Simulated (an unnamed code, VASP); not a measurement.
# Cross-check of CsI between VASP and the unnamed code

One calculation is typed for both programs; each brings its own data sets and cutoff. How far apart do they land?

Main program and level: unnamed code; plane waves, with VASP 6.6.1 beside it; band structure at LDA, band structure at PBE and dielectric response at LDA.

### Step 1. The starting structure

Symmetry: Pm-3m, No. 221, cubic system. Conventional cell: a = 4.567 Å, b = 4.567 Å, c = 4.567 Å, α = 90.00°, β = 90.00°, γ = 90.00°. Nearest to Cs lie 8 I at 3.95 Å. Nearest to I lie 8 Cs at 3.95 Å. Farther neighbours and most contacts between anions are not listed.

Coordinates:

```xyz
2
Lattice="4.5667 0.0000 0.0000 0.0000 4.5667 0.0000 0.0000 0.0000 4.5667" Properties=species:S:1:pos:R:3 pbc="T T T"
Cs    0.0000    0.0000    0.0000
I     2.2833    2.2833    2.2833
```

### Step 2. VASP: band structure, LDA

The same path points are solved in both programs, so levels can be compared one by one.

Lines of VASP's logs that name or quote its potential files are left out.

INCAR reads:

```
SYSTEM = CsI
PREC = Accurate
ENCUT = 350
EDIFF = 1E-06
NELM = 100
ISMEAR = 0
SIGMA = 0.03
LREAL = .FALSE.
ALGO = Normal
GGA = CA
NBANDS = 20
LORBIT = 11
LWAVE = .FALSE.
LCHARG = .FALSE.
KPAR = 4
```

POSCAR reads:

```
CsI
1.0
    4.5667000000      0.0000000000      0.0000000000
    0.0000000000      4.5667000000      0.0000000000
    0.0000000000      0.0000000000      4.5667000000
Cs I
1 1
Direct
    0.0000000000      0.0000000000      0.0000000000
    0.5000000000      0.5000000000      0.5000000000
```

KPOINTS reads:

```
Automatic mesh
0
Gamma
6 6 6
0 0 0
```

KPOINTS_OPT reads:

```
Line mode
10
Line-mode
Reciprocal
  0.00000000   0.00000000   0.00000000 GAMMA
  0.00000000   0.50000000   0.00000000 X

  0.00000000   0.50000000   0.00000000 X
  0.50000000   0.50000000   0.00000000 M

  0.50000000   0.50000000   0.00000000 M
  0.00000000   0.00000000   0.00000000 GAMMA

  0.00000000   0.00000000   0.00000000 GAMMA
  0.50000000   0.50000000   0.50000000 R

  0.50000000   0.50000000   0.50000000 R
  0.00000000   0.50000000   0.00000000 X

  0.50000000   0.50000000   0.00000000 M
  0.50000000   0.50000000   0.50000000 R
```

Potentials, in the order of the species: Cs_sv and I (LDA family, release 64).

The run is started by

```bash
$ mpirun -np 4 vasp_std
```

Numbers of over 12 decimals in the logs are rounded to 6 here.

The log of the run:

```text
[banner, memory and clock lines left out]
running    4 mpi-ranks, on    1 nodes
 distrk:  each k-point on    1 cores,    4 groups
 distr:  one band on    1 cores,    1 groups

 POSCAR found type information on POSCAR CsI
 POSCAR found :  2 types and       2 ions
 LDA part: xc-table for (Slater(with rela. corr.)+CA(PZ))
 , standard interpolation
 POSCAR, INCAR and KPOINTS ok, starting setup
 FFT: planning ... GRIDC
 FFT: planning ... GRID_SOFT
 FFT: planning ... GRID
 WAVECAR not read
 entering main loop
       N       E                     dE             d eps       ncg     rms          rms(c)
DAV:   1     0.654350056630E+02    0.65435E+02   -0.48346E+03   800   0.497E+02
DAV:   2    -0.101088613302E+01   -0.66446E+02   -0.61760E+02  1064   0.106E+02
DAV:   3    -0.622300115711E+01   -0.52121E+01   -0.51897E+01   992   0.303E+01
DAV:   4    -0.629173576424E+01   -0.68735E-01   -0.68727E-01  1112   0.409E+00
DAV:   5    -0.629185881716E+01   -0.12305E-03   -0.12305E-03   956   0.155E-01    0.157E+00
DAV:   6    -0.617324653490E+01    0.11861E+00   -0.49444E-02   916   0.110E+00    0.106E+00
DAV:   7    -0.614313267754E+01    0.30114E-01   -0.45721E-02   932   0.981E-01    0.481E-01
DAV:   8    -0.614248247038E+01    0.65021E-03   -0.84603E-03   896   0.347E-01    0.655E-02
DAV:   9    -0.614228082166E+01    0.20165E-03   -0.28606E-04   932   0.923E-02    0.411E-02
DAV:  10    -0.614230127999E+01   -0.20458E-04   -0.11490E-04   896   0.378E-02    0.312E-02
DAV:  11    -0.614229020044E+01    0.11080E-04   -0.44463E-05   876   0.251E-02    0.657E-03
DAV:  12    -0.614228867601E+01    0.15244E-05   -0.38097E-06   916   0.915E-03    0.405E-03
DAV:  13    -0.614228862386E+01    0.52150E-07   -0.35761E-07   504   0.225E-03
   1 F= -.61422886E+01 E0= -.61422886E+01  d E =-.135991E-11
 Start KPOINTS_OPT (optional k-point list driver)
k-point batch [1-20\60]
       N       E                     dE             ncg
DAV:   1    -0.504366176629E+03   -0.51254E+04      800
DAV:   2    -0.184077972246E+04   -0.13364E+04     1016
DAV:   3    -0.194429580648E+04   -0.10352E+03      992
DAV:   4    -0.194564190372E+04   -0.13461E+01     1008
DAV:   5    -0.194565190824E+04   -0.10005E-01      912
DAV:   6    -0.194565222258E+04   -0.31435E-03     1108
DAV:   7    -0.194565222489E+04   -0.23059E-05      812
DAV:   8    -0.194565222497E+04   -0.78021E-07      664
[...]
k-point batch [41-60\60]
       N       E                     dE             ncg
DAV:   1    -0.663393391917E+03   -0.84758E+04      800
DAV:   2    -0.191394532306E+04   -0.12506E+04     1096
DAV:   3    -0.200605945462E+04   -0.92114E+02     1016
DAV:   4    -0.200722429251E+04   -0.11648E+01     1136
DAV:   5    -0.200722796224E+04   -0.36697E-02      976
DAV:   6    -0.200722805649E+04   -0.94254E-04     1148
DAV:   7    -0.200722805757E+04   -0.10781E-05      860
DAV:   8    -0.200722805762E+04   -0.45120E-07      636
```

Parts of OUTCAR (step 2):

```text
ion  position               nearest neighbor table
   1  0.000  0.000  0.000-
   2  0.500  0.500  0.500-

  LATTYP: Found a simple cubic cell.
 ALAT       =     4.5667000000

 Subroutine GETGRP returns: Found 48 space group operations
 (whereof 48 operations were pure point group operations)

The static configuration has the point symmetry O_h .

 Found     20 irreducible k-points:

   k-points           NKPTS =     20   k-points in BZ     NKDIM =     20   number of bands    NBANDS=     20

   dimension x,y,z NGX =    28 NGY =   28 NGZ =   28
   dimension x,y,z NGXF=    56 NGYF=   56 NGZF=   56

   ENCUT  =  350.0 eV  25.72 Ry    5.07 a.u.   6.97  6.97  6.97*2*pi/ulx,y,z

   NELECT =      16.0000    total number of electrons

 k-points in reciprocal lattice and weights: Automatic mesh
   0.00000000  0.00000000  0.00000000       0.005
   0.16666667  0.00000000  0.00000000       0.028
   0.33333333  0.00000000  0.00000000       0.028
   0.50000000  0.00000000  0.00000000       0.014
   0.16666667  0.16666667  0.00000000       0.056
   0.33333333  0.16666667  0.00000000       0.111
   0.50000000  0.16666667  0.00000000       0.056
   0.33333333  0.33333333  0.00000000       0.056
   0.50000000  0.33333333  0.00000000       0.056
[...]
0.50000000  0.50000000  0.33333333       0.028
   0.50000000  0.50000000  0.50000000       0.005

 average (electrostatic) potential at core
       1 -48.1684       2 -93.8346

 E-fermi :   0.7859

 k-point     1 :       0.0000    0.0000    0.0000
  band No.  band energies     occupation
    ...
      4      -6.3760      2.00000
      5      -6.3760      2.00000
      6       0.5648      2.00000
      7       0.5648      2.00000
      8       0.5648      2.00000
      9       4.1926      0.00000
     10       4.6185      0.00000
     11       4.6185      0.00000
     12       8.3306      0.00000
     13       8.3306      0.00000
    ...

 k-point     2 :       0.1667    0.0000    0.0000
  band No.  band energies     occupation
    ...
      4      -6.3593      2.00000
      5      -6.3593      2.00000
      6       0.0631      2.00000
      7       0.5250      2.00000
      8       0.5250      2.00000
      9       4.7846      0.00000
     10       4.7948      0.00000
     11       5.2389      0.00000
     12       8.2364      0.00000
     13       8.2364      0.00000
    ...

 k-point     3 :       0.3333    0.0000    0.0000
  band No.  band energies     occupation
    ...
      4      -6.3255      2.00000
      5      -6.3255      2.00000
      6      -0.6729      2.00000
      7       0.4426      2.00000
      8       0.4426      2.00000
      9       5.2395      0.00000
     10       5.9963      0.00000
     11       6.5477      0.00000
     12       8.0482      0.00000
     13       8.2517      0.00000
    ...

  Total       -0.8128062     -0.8128062     -0.8128062     -0.0000000      0.0000000     -0.0000000
  in kB      -13.6738283    -13.6738283    -13.6738283     -0.0000000      0.0000000     -0.0000000
  external PRESSURE =     -13.6738283 kB  Pullay stress =       0.0000000 kB

  energy-cutoff  :      350.00
  volume of cell :       95.24
      direct lattice vectors                 reciprocal lattice vectors
     4.566700000  0.000000000  0.000000000     0.218976504  0.000000000  0.000000000
     0.000000000  4.566700000  0.000000000     0.000000000  0.218976504  0.000000000
     0.000000000  0.000000000  4.566700000     0.000000000  0.000000000  0.218976504

 POSITION                                       TOTAL-FORCE (eV/Angst)
 -----------------------------------------------------------------------------------
      0.00000      0.00000      0.00000         0.000000      0.000000      0.000000
      2.28335      2.28335      2.28335         0.000000      0.000000      0.000000
 -----------------------------------------------------------------------------------
    total drift:                               -0.000000      0.000000      0.000000

  FREE ENERGIE OF THE ION-ELECTRON SYSTEM (eV)
  ---------------------------------------------------
  free  energy   TOTEN  =        -6.1422886239 eV

  energy  without entropy=       -6.1422886239  energy(sigma->0) =       -6.14228862

 total charge
# of ion       s       p       d       tot
------------------------------------------
    1        1.839   4.678   0.031   6.548
    2        1.501   2.822   0.002   4.325
--------------------------------------------------
tot          3.340   7.499   0.033  10.873

[... 3 further parts left out ...]
```

The run ends at a pressure of -1.37 GPa.

### Step 3. The unnamed code: band structure, LDA

The unnamed code runs on its default PAW (the set named soft_2) files.

The same cell, functional (in two slightly different forms), mesh and smearing now go to the unnamed code, which takes its cutoff from its data sets.

input.yaml reads:

```yaml
crystal:
  lattice:
    - [4.5667, 0.0, 0.0]
    - [0.0, 4.5667, 0.0]
    - [0.0, 0.0, 4.5667]
  atoms:
    - { symbol: Cs, position: [0.0, 0.0, 0.0] }
    - { symbol: I, position: [0.5, 0.5, 0.5] }
hamiltonian:
  xc: lda
  pseudopotentials: { kind: paw }
kpoints:
  mp_grid: { grid: [6, 6, 6] }
  band_path:
    path:
      - [0.0, 0.0, 0.0]
      - [0.0, 0.11111, 0.0]
      - [0.0, 0.22222, 0.0]
      - [0.0, 0.33333, 0.0]
      - [0.0, 0.44444, 0.0]
      - [0.0, 0.5, 0.0]
      - [0.11111, 0.5, 0.0]
      - [0.22222, 0.5, 0.0]
      - [0.33333, 0.5, 0.0]
      - [0.44444, 0.5, 0.0]
      - [0.5, 0.5, 0.0]
      - [0.38889, 0.38889, 0.0]
      - [0.27778, 0.27778, 0.0]
      - [0.16667, 0.16667, 0.0]
      - [0.05556, 0.05556, 0.0]
      - [0.0, 0.0, 0.0]
      - [0.11111, 0.11111, 0.11111]
      - [0.22222, 0.22222, 0.22222]
      - [0.33333, 0.33333, 0.33333]
      - [0.44444, 0.44444, 0.44444]
      - [0.5, 0.5, 0.5]
      - [0.38889, 0.5, 0.38889]
      - [0.27778, 0.5, 0.27778]
      - [0.16667, 0.5, 0.16667]
      - [0.05556, 0.5, 0.05556]
      - [0.5, 0.5, 0.0]
      - [0.5, 0.5, 0.11111]
      - [0.5, 0.5, 0.22222]
      - [0.5, 0.5, 0.33333]
      - [0.5, 0.5, 0.5]
    npoints: 1
scf:
  occupations: { method: gaussian, width: 0.03 }
  n_extra_bands: 7
output:
  forces: true
  stress: true
  eigenvalues: true
  write_density: true
  write_potential: true
  elf: true
  volumetric_format: npy
```

The run is started by

```bash
$ dft run input.yaml --threads 2 --pin off --max-ram 4608MiB --backend cpu --events-out ev --progress --plain --runs-dir out
```

The log of the run:

```text
scf.n_extra_bands = 7 over 13 filled bands (N_el = 26.0): the run solves 20 bands
Engine: dft, aarch64-unknown-linux-gnu
Pseudopotentials: kind: paw
Pseudopotential: Cs, paw, valence charge 9, recommended cutoff 420 eV (normal), Cs.paw
Pseudopotential: I, paw, valence charge 17, recommended cutoff 420 eV (normal), I.paw
Functional definition: SPW92
  exchange = slater_x
  correlation = pw_c
Crystal: 2 atoms, lattice volume = 95.237 Å³
Basis set: ecut = 420 eV, 1863 PW (Γ)
Bands: 20, of which v1, the nominal top of the filled ones, is band 13 counted from 1 (12 counted from 0)
Symmetry: 48 space group operations
Space group: Pm-3m (ITA 221), of the structure as read, at distance tolerance 4.6e-5 Å
k-points: 20 of 216
Non-local potential: Cs, projectors of the file, l = 0: 3, l = 1: 2, l = 2: 2, l = 3: 2
Non-local potential: I, projectors of the file, l = 0: 2, l = 1: 2, l = 2: 2, l = 3: 2
PAW form: soft (Blöchl's): semilocal exchange-correlation on the pseudo side does not see the compensation charge
PAW frozen core: Cs, regenerated for the run's functional, and the local potential with it (the file was generated under x = pbe(κ = 0.804, μ = 0.219515), c = pbe(β = 0.066725))
PAW frozen core: I, regenerated for the run's functional, and the local potential with it (the file was generated under x = pbe(κ = 0.804, μ = 0.219515), c = pbe(β = 0.066725))
PAW one-centre angular grid: Cs, 194 points (default); XC on 64 Gauss nodes
PAW one-centre angular grid: I, 590 points (default); XC on 64 Gauss nodes
Initial density: superposition of atomic densities (neutral atoms: chi_scale 0, normalization atom), corrected by the library's trained network
Initial wavefunctions: pseudopotential atomic-orbital guess
Functional: x = slater, c = lda
SCF iter   1: F=—  HF=-12863.856326 eV  |F-HF|=—  |Δ(HF+E_count)|=         —  Δρ=3.59e-3  dr2=7.09e-3  ethr=1.77e-3  ⟨swp⟩=9.2  Hψ=2442  notcnv=0
preconditioner: auto → Resta (q_TF=auto, 2.197 Å⁻¹)  ε∞=2.5  [insulator: Δε(μ)=3.503 eV  Ē_g=11.683 eV  σ=0.030 eV  W_gap=1.00  n_scr=18 (ndim 8)  ℏωp=14.2 eV  f_vac=0.025  D(μ)=0.00/eV (n_scr^D=0)  ε∞_Penn≈2.5]
SCF iter   2: F=—  HF=-12863.855263 eV  |F-HF|=—  |Δ(HF+E_count)|=   1.06e-3  Δρ=1.93e-3  dr2=2.10e-3  ethr=2.73e-5  ⟨swp⟩=2.9  Hψ=788  notcnv=0  defer=28
SCF iter   3: F=—  HF=-12863.855236 eV  |F-HF|=—  |Δ(HF+E_count)|=   2.69e-5  Δρ=1.81e-4  dr2=4.27e-5  ethr=8.06e-6  ⟨swp⟩=1.2  Hψ=395  notcnv=0  defer=28
SCF iter   4: F=—  HF=-12863.855259 eV  |F-HF|=—  |Δ(HF+E_count)|=   2.28e-5  Δρ=4.99e-5  dr2=2.99e-6  ethr=1.64e-7  ⟨swp⟩=2.0  Hψ=461  notcnv=0  defer=28
iter 5 did not close the SCF: its close was put off for the readings that it lacked (scf_convergence_deferred on its scf_iter line)
SCF iter   5: F=-12863.855259 eV  HF=-12863.855259 eV  |F-HF|=5.54e-8  |Δ(HF+E_count)|=   4.56e-8  Δρ=9.13e-6  dr2=8.43e-8  ethr=1.15e-8  ⟨swp⟩=2.8  Hψ=640  notcnv=0  defer=28
SCF iter   6: F=-12863.855259 eV  HF=-12863.855259 eV  |F-HF|=1.86e-9  |Δ(HF+E_count)|=   7.13e-8  Δρ=1.51e-6  dr2=2.10e-9  ethr=3.24e-10  ⟨swp⟩=11.5  Hψ=2746  notcnv=0
SCF 1 converged in 6 iterations: F = -12863.855259 eV  dr2 = 2.10e-9
  greatest PAW one-centre occupation: 1.000 electrons in one spin orbital (limit 2), on the I atom at site 1 (counted from 0), in its partial waves of l = 2
NSCF: frozen V_eff on 30 k-points
SCF converged after 6 iterations
Free energy (F): -12863.855259 eV
Harris-Foulkes:  -12863.855259 eV  (|F-HF|=1.86e-9)
Internal energy: -12863.855259 eV  (E = F + TS)
E sigma→0 (E₀):  -12863.855259 eV
Fermi energy:    5.463420 eV
--- Per-component energies (eV) ---
  E_band       = -441.602477
  E_kinetic    = 332.402197
  E_local      = -2455.771505  (includes V_loc(G=0)·N_el)
  E_nonlocal   = -52.723396
  E_hartree    = 1217.125291
  E_xc         = -300.509304
  E_vxc        = -255.830728  (∫ρ·V_xc dr)
  E_paw        = -9563.440282  (= ΣΔE_a)
  E_vpaw       = -443.930147  (= ΣTr[D̂ρ^β])
  E_aug_tail   = 0.000077  (compensation charges beyond the density's cutoff)
  E_ewald      = -2041.990108
  E_core_change = 1.051771  (= ΣΔE_core)
  E_smearing   = -0.000000  (= −TS)
  E_closure    = -0.000000  (closes the sum)
  Σ components = -12863.855259   (vs F -12863.855259, Δ=0.00e0)
--- Forces (eV/Å), atoms counted from 1 ---
  atom   1  Cs    -0.00000000     0.00000000    -0.00000000
  atom   2  I      0.00000000     0.00000000    -0.00000000
  max |Σ_I F_I| component: 1.45e-29 eV/Å
--- Stress (GPa, compression-positive) ---
       -1.407225       0.000000       0.000000
        0.000000      -1.407225       0.000000
        0.000000       0.000000      -1.407225
  P = ⅓ Tr σ = -1.4072 GPa (-14.072 kbar)
--- Band table (eV; the first three rows and the last of 20) ---
  k-point 0: bands = [... 9 lower, -3.3240, 3.6107, 3.6107, 3.6107, 7.2283, 7.6886, 7.6886, 11.4179, ... 3 higher]
  k-point 1: bands = [... 9 lower, -3.3074, 3.1115, 3.5724, 3.5724, 7.8343, 7.8529, 8.2997, 11.3056, ... 3 higher]
  k-point 2: bands = [... 9 lower, -3.2736, 2.3788, 3.4930, 3.4930, 8.3054, 9.0393, 9.6001, 11.0169, ... 3 higher]
  k-point 19: bands = [... 9 lower, -3.5906, 2.3588, 2.3588, 2.3588, 10.6713, 10.6713, 10.6713, 11.4481, ... 3 higher]
```

Wall time 3.6 s (2 threads of Arm Neoverse N1, shared host); peak memory 0.35 GiB; 6.5 s of CPU time.

In the SCF lines HF is the Harris–Foulkes energy and dr2 the Hartree energy of the density residual, in eV; the loop may stop once dr2 is under the threshold and the program's other checks hold. Hψ counts applications of the Hamiltonian.

### Step 4. Side by side

Known differences besides the PAW data sets themselves: the two LDA forms differ slightly; the data sets hold 26 valence electrons in the unnamed code (default PAW (the set named soft_2) files) and 16 in VASP; the cutoff is 420 eV in the unnamed code and 350 eV in VASP; the unnamed code makes its cores anew for this functional, VASP keeps those of its LDA data sets. Total energies have different zeros and are not compared.

Both answers:

```tsv
quantity	unnamed code	VASP	difference
pressure (GPa)	-1.41	-1.37	-0.04
gap over the path points (eV)	3.530	3.537	-0.007
```

Levels at points of the path, from each program's valence-band top (eV; 4 filled, then empty):

```tsv
k (reciprocal lattice)	unnamed code	VASP
0.000 0.000 0.000	-7.02 -0.09 -0.09 -0.09 3.53 3.99 3.99	-7.03 -0.09 -0.09 -0.09 3.54 3.96 3.96
0.000 0.111 0.000	-7.01 -0.34 -0.10 -0.10 3.83 4.06 4.27	-7.02 -0.34 -0.11 -0.11 3.83 4.04 4.25
0.000 0.222 0.000	-7.00 -0.85 -0.15 -0.15 4.28 4.50 5.02	-7.00 -0.86 -0.16 -0.16 4.25 4.50 5.01
0.000 0.333 0.000	-6.97 -1.32 -0.20 -0.20 4.61 5.34 5.90	-6.98 -1.33 -0.21 -0.21 4.58 5.34 5.89
0.000 0.444 0.000	-6.96 -1.58 -0.24 -0.24 4.94 6.09 6.46	-6.97 -1.59 -0.25 -0.25 4.91 6.09 6.45
0.000 0.500 0.000	-6.96 -1.62 -0.25 -0.25 5.00 6.24 6.51	-6.96 -1.63 -0.26 -0.26 4.97 6.24 6.50
0.111 0.500 0.000	-6.95 -1.53 -0.34 -0.22 5.05 5.99 6.35	-6.96 -1.54 -0.35 -0.23 5.02 5.98 6.35
0.222 0.500 0.000	-6.94 -1.32 -0.54 -0.15 4.85 5.46 6.53	-6.95 -1.32 -0.55 -0.16 4.83 5.45 6.54
0.333 0.500 0.000	-6.92 -1.06 -0.74 -0.07 4.38 5.01 6.29	-6.93 -1.07 -0.75 -0.07 4.36 5.00 6.27
0.444 0.500 0.000	-6.91 -0.89 -0.86 -0.01 4.05 4.77 6.03	-6.92 -0.90 -0.86 -0.01 4.03 4.75 5.99
```

Among the levels compared (up to four filled and three empty ones at each point), filled levels agree within 13 meV and empty ones within 33 meV. The unnamed code's pressure holds a Pulay correction of 0.01 GPa; VASP's holds none.

### Step 5. The unnamed code: band structure, PBE

Levels along a path test the potential and the projectors away from the mesh points.

input.yaml, as its differences from that of step 3:

```diff
@@ -9,3 +9,3 @@
 hamiltonian:
-  xc: lda
+  xc: pbe
   pseudopotentials: { kind: paw }
@@ -53,5 +53 @@
   eigenvalues: true
-  write_density: true
-  write_potential: true
-  elf: true
-  volumetric_format: npy
```

The log of the run:

```text
[...]
Crystal: 2 atoms, lattice volume = 95.237 Å³
Basis set: ecut = 420 eV, 1863 PW (Γ), exchange–correlation on 64×64×64 points (8 copies of the dense FFT grid, shifted against one another)
Bands: 20, of which v1, the nominal top of the filled ones, is band 13 counted from 1 (12 counted from 0)
Symmetry: 48 space group operations
[...]
k-points: 20 of 216
[...]
k-point 0: bands = [... 9 lower, -3.0905, 3.8963, 3.8963, 3.8963, 7.8713, 8.1778, 8.1778, 11.7670, ... 3 higher]
  k-point 1: bands = [... 9 lower, -3.0748, 3.4280, 3.8598, 3.8598, 8.3422, 8.4412, 8.7888, 11.6737, ... 3 higher]
  k-point 2: bands = [... 9 lower, -3.0429, 2.7216, 3.7844, 3.7844, 8.7966, 9.6135, 10.0849, 11.4576, ... 3 higher]
  k-point 19: bands = [... 9 lower, -3.3419, 2.6826, 2.6826, 2.6826, 11.1701, 11.1701, 11.1701, 11.8555, ... 3 higher]
[key lines of the parts left out:]
SCF converged after 6 iterations
Free energy (F): -13186.739125 eV
Fermi energy:    5.926626 eV
P = ⅓ Tr σ = 0.7536 GPa (7.536 kbar)
```

Elapsed: 3.5 s, on 2 threads; peak memory 0.35 GiB.

[end of part 1 of 2]

[Lines on the potential files, build, host, timing and source positions are cut from VASP's logs without a mark.]

[Logs are printed without paths, hosts, clocks, repeated set-up lines and the standing remarks that a program may print on its own settings, such as how far it seeks lower states.]

[Hosts, paths, dates, database ids (printed as entryN), source tags and the programs' standing remarks are cut or masked in the printed files.]
